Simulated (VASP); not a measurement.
# LiBH4 (I-43m) in VASP: a series of runs

Runs on LiBH4. Level: PBE. Tasks: single point, relaxation of cell and atoms.

All numbers are computed with VASP 6.6.1; they aren't measurements. Logs are shortened: lines on timing, memory, paths and dates and some standing lists are left out, and cuts for length are marked.

## (1) The cell of the first run

The structure is cubic, space group I-43m (No. 217). The conventional cell has a = 9.006 Å, b = 9.006 Å, c = 9.006 Å, α = 90.00°, β = 90.00°, γ = 90.00°. Within 2.4 Å of Li (site symmetry 3m) lie 4 H at 1.78 to 1.80 Å. B (site symmetry 3m) has 4 H at 1.22 Å within 1.6 Å. Within 1.6 Å of H (site symmetry m) lie 1 B at 1.22 Å. Within 1.6 Å of H (site symmetry 3m) lie 1 B at 1.22 Å.

## (2) Single point, PBE

The input, INCAR:

```
SYSTEM = LiBH4
ALGO = Normal
EDIFF = 1E-7
ENCUT = 520
GGA = PE
ISIF = 2
ISMEAR = 0
LASPH = .TRUE.
LCHARG = .FALSE.
LREAL = Auto
LWAVE = .FALSE.
NBANDS = 38
NELM = 100
PREC = Accurate
SIGMA = 0.02
```

The input, KPOINTS:

```
k-points
0
G
  4 4 4
  0 0 0
```

The input, POSCAR:

```
LiBH4
1.0
   -4.5030576739      4.5030576739      4.5030576739
    4.5030576739     -4.5030576739      4.5030576739
    4.5030576739      4.5030576739     -4.5030576739
Li B H
4 4 16
Direct
    0.2809039862      0.0000000000      0.0000000000
    0.7190960138      0.7190960138      0.7190960138
    0.0000000000      0.2809039862      0.0000000000
    0.0000000000      0.0000000000      0.2809039862
    0.0000000000      0.6674811974      0.0000000000
    0.3325188026      0.3325188026      0.3325188026
    0.6674811974      0.0000000000      0.0000000000
    0.0000000000      0.0000000000      0.6674811974
    0.1601491666      0.7619280956      0.0000000000
    0.3982210711      0.2380719044      0.2380719044
    0.5114910153      0.0000000000      0.0000000000
    0.1601491666      0.0000000000      0.7619280956
    0.8398508334      0.6017789289      0.8398508334
    0.4885089847      0.4885089847      0.4885089847
    0.6017789289      0.8398508334      0.8398508334
    0.8398508334      0.8398508334      0.6017789289
    0.0000000000      0.5114910153      0.0000000000
    0.2380719044      0.3982210711      0.2380719044
    0.7619280956      0.1601491666      0.0000000000
    0.0000000000      0.1601491666      0.7619280956
    0.0000000000      0.7619280956      0.1601491666
    0.2380719044      0.2380719044      0.3982210711
    0.7619280956      0.0000000000      0.1601491666
    0.0000000000      0.0000000000      0.5114910153
```

Potentials or basis: VASP PAW PBE potentials, release 64 (Li_sv, B, H).

Launch:

```sh
$ cat potpaw_PBE.64/Li_sv/POTCAR potpaw_PBE.64/B/POTCAR potpaw_PBE.64/H/POTCAR > POTCAR
$ mpirun -np 1 vasp_std > vasp.out
```

OUTCAR:

```text
SYSTEM = LiBH4
   EDIFF = 1E-7
   ENCUT = 520
   GGA = PE
   ISIF = 2
   ISMEAR = 0
   LASPH = .TRUE.
   LREAL = Auto
   NELM = 100
   PREC = Accurate

 ion  position               nearest neighbor table
   1  0.281  0.000  0.000-
   2  0.719  0.719  0.719-
   3  0.000  0.281  0.000-
   4  0.000  0.000  0.281-
   5  0.000  0.667  0.000-  17 1.22  13 1.22   9 1.22  21 1.22
   6  0.333  0.333  0.333-  14 1.22  10 1.22  18 1.22  22 1.22
   7  0.667  0.000  0.000-  11 1.22  15 1.22  19 1.22  23 1.22
   8  0.000  0.000  0.667-  24 1.22  16 1.22  20 1.22  12 1.22
   9  0.160  0.762  0.000-   5 1.22
  10  0.398  0.238  0.238-   6 1.22
  11  0.511  0.000  0.000-   7 1.22
  12  0.160  0.000  0.762-   8 1.22
  13  0.840  0.602  0.840-   5 1.22
  14  0.489  0.489  0.489-   6 1.22
[... 8 lines left out ...]
  23  0.762  0.000  0.160-   7 1.22
  24  0.000  0.000  0.511-   8 1.22

  LATTYP: Found a body centered cubic cell.
 ALAT       =     9.0061153478

  Lattice vectors:

 A1 = (  -4.5030576739,   4.5030576739,   4.5030576739)
 A2 = (   4.5030576739,  -4.5030576739,   4.5030576739)
 A3 = (   4.5030576739,   4.5030576739,  -4.5030576739)

Analysis of symmetry for initial positions (statically):
=====================================================================
 Subroutine PRICEL returns:
 Original cell was already a primitive cell.

 Routine SETGRP: Setting up the symmetry group for a
 body centered cubic supercell.

 Subroutine GETGRP returns: Found 24 space group operations
 (whereof 24 operations were pure point group operations)
 out of a pool of 48 trial point group operations.

The static configuration has the point symmetry T_d .

Analysis of symmetry for dynamics (positions and initial velocities):
=====================================================================
 Subroutine PRICEL returns:
 Original cell was already a primitive cell.

 Routine SETGRP: Setting up the symmetry group for a
 body centered cubic supercell.

 Subroutine GETGRP returns: Found 24 space group operations
 (whereof 24 operations were pure point group operations)
 out of a pool of 48 trial point group operations.

The dynamic configuration has the point symmetry T_d .

 Subroutine INISYM returns: Found 24 space group operations
 (whereof 24 operations are pure point group operations),
 and found     1 'primitive' translations

----------------------------------------------------------------------------------------

                                     Primitive cell

  volume of cell :     365.2435

  direct lattice vectors                    reciprocal lattice vectors
    -4.503057674  4.503057674  4.503057674     0.000000000  0.111035664  0.111035664
     4.503057674 -4.503057674  4.503057674     0.111035664  0.000000000  0.111035664
     4.503057674  4.503057674 -4.503057674     0.111035664  0.111035664  0.000000000

  length of vectors
     7.799524681  7.799524681  7.799524681     0.157028142  0.157028142  0.157028142

  position of ions in fractional coordinates (direct lattice)
     0.280903986  0.000000000  0.000000000
     0.719096014  0.719096014  0.719096014
     0.000000000  0.280903986  0.000000000
     0.000000000  0.000000000  0.280903986
     0.000000000  0.667481197  0.000000000
     0.332518803  0.332518803  0.332518803
[... 16 lines left out ...]
     0.761928096  0.000000000  0.160149167
     0.000000000  0.000000000  0.511491015

  ion indices of the primitive-cell ions
   primitive index   ion index
                 1           1
                 2           2
                 3           3
                 4           4
                 5           5
                 6           6
[... 16 lines left out ...]
                23          23
                24          24

----------------------------------------------------------------------------------------

 KPOINTS: k-points

Automatic generation of k-mesh.
 Grid dimensions read from file:
 generate k-points for:    4    4    4

 Generating k-lattice:

  Cartesian coordinates                     Fractional coordinates (reciprocal lattice)
     0.000000000  0.027758916  0.027758916     0.250000000  0.000000000  0.000000000
     0.027758916  0.000000000  0.027758916     0.000000000  0.250000000  0.000000000
     0.027758916  0.027758916  0.000000000     0.000000000  0.000000000  0.250000000

  Length of vectors
     0.039257036  0.039257036  0.039257036

  Shift w.r.t. Gamma in fractional coordinates (k-lattice)
     0.000000000  0.000000000  0.000000000

 Subroutine IBZKPT returns following result:
 ===========================================

 Found      8 irreducible k-points:

 Following reciprocal coordinates:
            Coordinates               Weight
  0.000000  0.000000  0.000000      1.000000
  0.250000  0.000000  0.000000     12.000000
  0.500000  0.000000  0.000000      6.000000
  0.250000  0.250000  0.000000     24.000000
  0.250000  0.250000  0.250000      2.000000
 -0.250000  0.250000  0.250000      6.000000
  0.500000  0.500000  0.250000     12.000000
  0.500000  0.500000  0.500000      1.000000
   k-points           NKPTS =      8   k-points in BZ     NKDIM =      8   number of bands    NBANDS=     38
   number of dos      NEDOS =    301   number of ions     NIONS =     24
   total plane-waves  NPLWV = 216000
   dimension x,y,z NGX =    60 NGY =   60 NGZ =   60
   dimension x,y,z NGXF=   120 NGYF=  120 NGZF=  120
   ions per type =               4   4  16
   NGX,Y,Z   is equivalent  to a cutoff of  12.79, 12.79, 12.79 a.u.
   NGXF,Y,Z  is equivalent  to a cutoff of  25.58, 25.58, 25.58 a.u.
 SYSTEM =  LiBH4
   PREC   = accura    normal or accurate (medium, high low for compatibility)
   ISTART =      0    job   : 0-new  1-cont  2-samecut
   ICHARG =      2    charge: 1-file 2-atom 10-const
   ISPIN  =      1    spin polarized calculation?
   LNONCOLLINEAR =      F non collinear calculations
   LSORBIT =      F    spin-orbit coupling
   LASPH  =      T    aspherical Exc in radial PAW
   ENCUT  =  520.0 eV  38.22 Ry    6.18 a.u.  14.50 14.50 14.50*2*pi/ulx,y,z
   NELM   =    100;   NELMIN=  2; NELMDL= -5     # of ELM steps
   EDIFF  = 0.1E-06   stopping-criterion for ELM
   LREAL  =      T    real-space projection
   EDIFFG = 0.1E-05   stopping-criterion for IOM
   NSW    =      0    number of steps for IOM
   IBRION =     -1    ionic relax: 0-MD 1-quasi-New 2-CG
   NFREE  =      0    steps in history (QN), initial steepest desc. (CG)
   ISIF   =      2    stress and relaxation
   ISYM   =      2    0-nonsym 1-usesym 2-fastsym
   POTIM  = 0.5000    time-step for ionic-motion
   TEBEG  =    0.0;   TEEND  =   0.0 temperature during run
   PSTRESS=    0.0 pullay stress
   NELECT =      40.0000    total number of electrons
   NUPDOWN=      -1.0000    fix difference up-down
   EMIN   =  10.00;   EMAX   =-10.00  energy-range for DOS
   EFERMI =   0.00;   METHOD = LEGACY
   ISMEAR =     0;   SIGMA  =   0.02  broadening in eV -4-tet -1-fermi 0-gaus
   EFERMI_NEDOS =   21; number of points for ismear=-14 and -15
   IALGO  =     38    algorithm
   IMIX   =      4    mixing-type and parameters
     AMIX     =   0.40;   BMIX     =  1.00
     AMIX_MAG =   1.60;   BMIX_MAG =  1.00
  volume/ion in A,a.u.               =      15.22       102.70
  Fermi-wavevector in a.u.,A,eV,Ry     =   0.783250  1.480129  8.346919  0.613481
  Thomas-Fermi vector in A             =   1.887140
   LORBIT       =      0    0 simple, 1 ext, 2 COOP (PROOUT), +10 PAW based schemes
   GGA     = PE    functional components
   LHFCALC =     F    Hartree Fock is set to
   AEXX    =    0.0000 exact exchange contribution
   IVDW    =     0    specifies the selected vdW correction
   LEPSILON=     F    determine dielectric tensor
   LRPA    =     F    only Hartree local field effects (RPA)
 non-spin polarized calculation
 Gauss-broadening in eV      SIGMA  =   0.02
  energy-cutoff  :      520.00
  volume of cell :      365.24
 maximum number of plane-waves:      9909
 NGX is ok and might be reduce to    60
   NGX = 29   NGY = 29   NGZ = 29

 number of electron      40.0000016 magnetization

 Free energy of the ion-electron system (eV)
  ---------------------------------------------------
  ext. energy  EPLUGINS =         0.00000000
  ---------------------------------------------------
  free energy    TOTEN  =       -94.91846362 eV

  energy without entropy =      -94.91846362  energy(sigma->0) =      -94.91846362

 E-fermi :  -5.3473     XC(G=0):  -5.2662

 val. band max:       -5.4821909712   @ k =   0.0000   0.0000   0.0000
 cond. band min:       0.8337100228   @ k =   0.5000   0.5000   0.5000
 fundamental gap:      6.3159009939
 Fermi energy:        -5.3473298012

 k-point     1 :       0.0000    0.0000    0.0000
  band No.  band energies     occupation
      1     -48.5196      2.00000
      2     -48.5188      2.00000
      3     -48.5188      2.00000
      4     -48.5188      2.00000
      5     -11.1833      2.00000
      6     -10.7654      2.00000
[... 24 lines left out ...]
     31       3.9313      0.00000
     32       3.9314      0.00000

 k-point     2 :       0.2500    0.0000    0.0000
  band No.  band energies     occupation
      1     -48.5196      2.00000
      2     -48.5187      2.00000
      3     -48.5187      2.00000
      4     -48.5187      2.00000
      5     -11.1344      2.00000
      6     -10.8061      2.00000
[... 24 lines left out ...]
     31       3.6258      0.00000
     32       3.8067      0.00000
[... 173 lines left out ...]
     31       3.6577      0.00000
     32       3.6767      0.00000

 k-point     8 :       0.5000    0.5000    0.5000
  band No.  band energies     occupation
      1     -48.5196      2.00000
      2     -48.5187      2.00000
      3     -48.5187      2.00000
      4     -48.5187      2.00000
      5     -10.9201      2.00000
      6     -10.8689      2.00000
[... 24 lines left out ...]
     31       3.5346      0.00000
     32       3.5346      0.00000
 [bands above 32 left out]

------------------------ aborting loop because EDIFF is reached ----------------------------------------

  FORCE on cell =-STRESS in cart. coord.  units (eV):
  Direction    XX          YY          ZZ          XY          YZ          ZX
  --------------------------------------------------------------------------------------
  -------------------------------------------------------------------------------------
  Total       -0.2031983     -0.2031983     -0.2031983      0.0000000      0.0000000      0.0000000
  in kB       -0.8913498     -0.8913498     -0.8913498      0.0000000      0.0000000      0.0000000
  external PRESSURE =      -0.8913498 kB  Pullay stress =       0.0000000 kB

 VOLUME and BASIS-vectors are now :
 -----------------------------------------------------------------------------
  energy-cutoff  :      520.00
  volume of cell :      365.24
      direct lattice vectors                 reciprocal lattice vectors
    -4.503057674  4.503057674  4.503057674     0.000000000  0.111035664  0.111035664
     4.503057674 -4.503057674  4.503057674     0.111035664  0.000000000  0.111035664
     4.503057674  4.503057674 -4.503057674     0.111035664  0.111035664  0.000000000

 POSITION                                       TOTAL-FORCE (eV/Angst)
 -----------------------------------------------------------------------------------
     -1.26493      1.26493      1.26493        -0.003793      0.003793      0.003793
      3.23813      3.23813      3.23813        -0.003793     -0.003793     -0.003793
      1.26493     -1.26493      1.26493         0.003793     -0.003793      0.003793
      1.26493      1.26493     -1.26493         0.003793      0.003793     -0.003793
      3.00571     -3.00571      3.00571         0.006394     -0.006394      0.006394
      1.49735      1.49735      1.49735        -0.006394     -0.006394     -0.006394
[... 16 lines left out ...]
     -2.70985      4.15217      2.70985         0.004829      0.012527     -0.004829
      2.30327      2.30327     -2.30327        -0.003710     -0.003710      0.003710
 -----------------------------------------------------------------------------------
    total drift:                               -0.000001     -0.000001     -0.000002

  FREE ENERGIE OF THE ION-ELECTRON SYSTEM (eV)
  ---------------------------------------------------
  free  energy   TOTEN  =       -94.9184636198 eV

  energy  without entropy=      -94.9184636198  energy(sigma->0) =      -94.91846362
```

Wall time 2.3 min (1 thread of Intel Xeon 6975P-C (Granite Rapids), shared host); peak memory 0.51 GiB.

Results:

```yaml
Free_energy: -94.9185 eV
Largest_force: 0.014 eV/Å
Band_gap_on_the_k_mesh: 6.32 eV, indirect (least direct gap 6.49 eV)
```

Forces on the atoms (eV/Å):
```
Li  -0.004  0.004  0.004
Li  -0.004 -0.004 -0.004
Li   0.004 -0.004  0.004
Li   0.004  0.004 -0.004
B    0.006 -0.006  0.006
B   -0.006 -0.006 -0.006
B   -0.006  0.006  0.006
B    0.006  0.006 -0.006
H   -0.005  0.005  0.013
H   -0.013  0.005  0.005
H    0.004 -0.004 -0.004
H   -0.005  0.013  0.005
H   -0.005 -0.013 -0.005
H    0.004  0.004  0.004
H   -0.013 -0.005 -0.005
H   -0.005 -0.005 -0.013
H   -0.004  0.004 -0.004
H    0.005 -0.013  0.005
H    0.005 -0.005  0.013
H    0.013 -0.005  0.005
H    0.013  0.005 -0.005
H    0.005  0.005 -0.013
H    0.005  0.013 -0.005
H   -0.004 -0.004  0.004
```

Caveat: the cutoff is under 1.25 times the usual one of these potentials, so pressure, stress and relaxed cells hold a basis-set (Pulay) error.

(Part 1 of 2 ends here.)
